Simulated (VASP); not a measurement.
# Si₅₃P, hyperfine tensors: which settings are enough?

Si₅₃P, defect, 54 atoms in the cell. PBE, hyperfine tensors; PAW potentials P, Si (PBE set). VASP 6.6.1.

Wanted: isotropic part with core within 2 %; largest dipolar value within 2 %.

POSCAR:
```
Si53P
1.0
    0.0000000000      8.1655535595      8.1655535595
    8.1655535595      0.0000000000      8.1655535595
    8.1655535595      8.1655535595      0.0000000000
P Si
1 53
Direct
    0.1671701965      0.1667320401      0.1661782130
    0.1662157938      0.1660975060      0.4995781898
    0.1663253876      0.1666279596      0.8344319367
    0.1661819497      0.4995140329      0.1662049040
    0.1668238027      0.4999421512      0.4998498683
    0.1661229612      0.5004103023      0.8342053583
    0.1665142385      0.8345218360      0.1660783118
    0.1664548769      0.8348802910      0.4990558207
    0.1667908814      0.8336831086      0.8333077619
    0.4997969265      0.1661836717      0.1662437395
    0.4999325956      0.1668792105      0.4999067700
    0.4997790009      0.1664898015      0.8343310757
    0.5000060063      0.4998161989      0.1668410563
    0.5000405591      0.4999980682      0.4999052712
    0.5001451750      0.5002053573      0.8332319921
[... 26 lines left out ...]
    0.5833920270      0.5834250871      0.9165616842
    0.5835767264      0.9167006741      0.2498311758
    0.5834227801      0.9165846360      0.5833487385
    0.5833942599      0.9169720835      0.9164309494
    0.9157348023      0.2505010797      0.2505263938
    0.9167355822      0.2498067916      0.5837003647
    0.9168421278      0.2500305456      0.9169729458
    0.9166932374      0.5836464123      0.2499710690
    0.9165138958      0.5834387268      0.5834217238
    0.9166126088      0.5836174138      0.9166423277
    0.9170517222      0.9169440030      0.2499242578
    0.9169462029      0.9168219627      0.5830141446
    0.9166854771      0.9167335184      0.9166962524
```

The series start from ENCUT (eV): 350; k mesh: 2 × 2 × 2; EDIFF (eV): 1e-7; PREC: Accurate; LREAL: Auto; ALGO: Normal; Parallel layout: NCORE = 1. Each series keeps the choices made before it, and each single choice may use up half of a tolerance.

## ENCUT (eV)

| ENCUT (eV) | Isotropic part with core, largest deviation against the largest value | Largest dipolar value, largest deviation against the largest value | SCF iterations | Time (s) |
|---|---|---|---|---|
| 250 | 1 % | 1.4 % | 21 | 489 |
| 350 | 0.11 % | 0.27 % | 21 | 639 |
| 400 | 0.053 % | 0.068 % | 21 | 923 |
| 450 | 0.0096 % | 0.034 % | 21 | 847 |
| 550 (reference) | 0 % | 0 % | 21 | 1382 |

Chosen: 350, the loosest value from which every tighter one stays within half of the tolerance.

## k mesh

| k mesh | Isotropic part with core, largest deviation against the largest value | Largest dipolar value, largest deviation against the largest value | SCF iterations |
|---|---|---|---|
| 1 × 1 × 1 | 259 % | 205 % | 21 |
| 2 × 2 × 2 | 30 % | 28 % | 21 |
| 3 × 3 × 3 (reference) | 0 % | 0 % | 21 |

Chosen: 3 × 3 × 3; the next looser run is off by more than half of the tolerance, so convergence isn't shown beyond this value.

## EDIFF (eV)

| EDIFF (eV) | Isotropic part with core, largest deviation against the largest value | Largest dipolar value, largest deviation against the largest value | SCF iterations |
|---|---|---|---|
| 0.0001 | 5 % | 1 % | 13 |
| 1e-5 | 1.2 % | 0.54 % | 15 |
| 1e-6 | 0.15 % | 0.098 % | 17 |
| 1e-7 | 0.0024 % | 0 % | 21 |
| 1e-8 (reference) | 0 % | 0 % | 23 |

Chosen: 1e-6.

A joint check of all choices isn't shown.

## The input

INCAR:
```
SYSTEM = Si53P
GGA = PE ; PREC = Accurate
ENCUT = 350 ; EDIFF = 1E-6
LREAL = Auto ; LASPH = .True.
ALGO = Normal ; NELM = 120
LWAVE = .False. ; LCHARG = .False.
ISMEAR = 0 ; SIGMA = 0.02
ISPIN = 2 ; MAGMOM = 0.2 0 0 0 0 0 0 0 0 0 0 0 0 0 0 0 0 0 0 0 0 0 0 0 0 0 0 0.2 0 0.2 0 0 0 0.2 0 0 0 0 0 0 0 0 0 0 0 0.2 0 0 0 0 0 0 0 0
LORBIT = 11 ; NUPDOWN = 1
LHYPERFINE = .True. ; NGYROMAG = 17.2515 -8.4655
KPAR = 2
```

KPOINTS:
```
Automatic mesh
0
Gamma
  3 3 3
  0 0 0
```

Commands:
```
cat potpaw_PBE.64/P/POTCAR potpaw_PBE.64/Si/POTCAR > POTCAR
mpirun -np 4 vasp_std > vasp.out
```

Limits: The Si sites differ; a column by element shows one of them, the first in the POSCAR or the atom that is moved.

The chosen input took VASP 6.6.1 893 s on 4 cores (Intel Xeon 6975P-C (Granite Rapids)), a shared host.

## An input that fails: cutoff far too low

It runs to its end, but against the unchanged starting input it is off by 10 % in the isotropic part with core, 8 % in the largest dipolar value.

Changes against the starting input:
```
- ENCUT = 350
+ ENCUT = 120
```
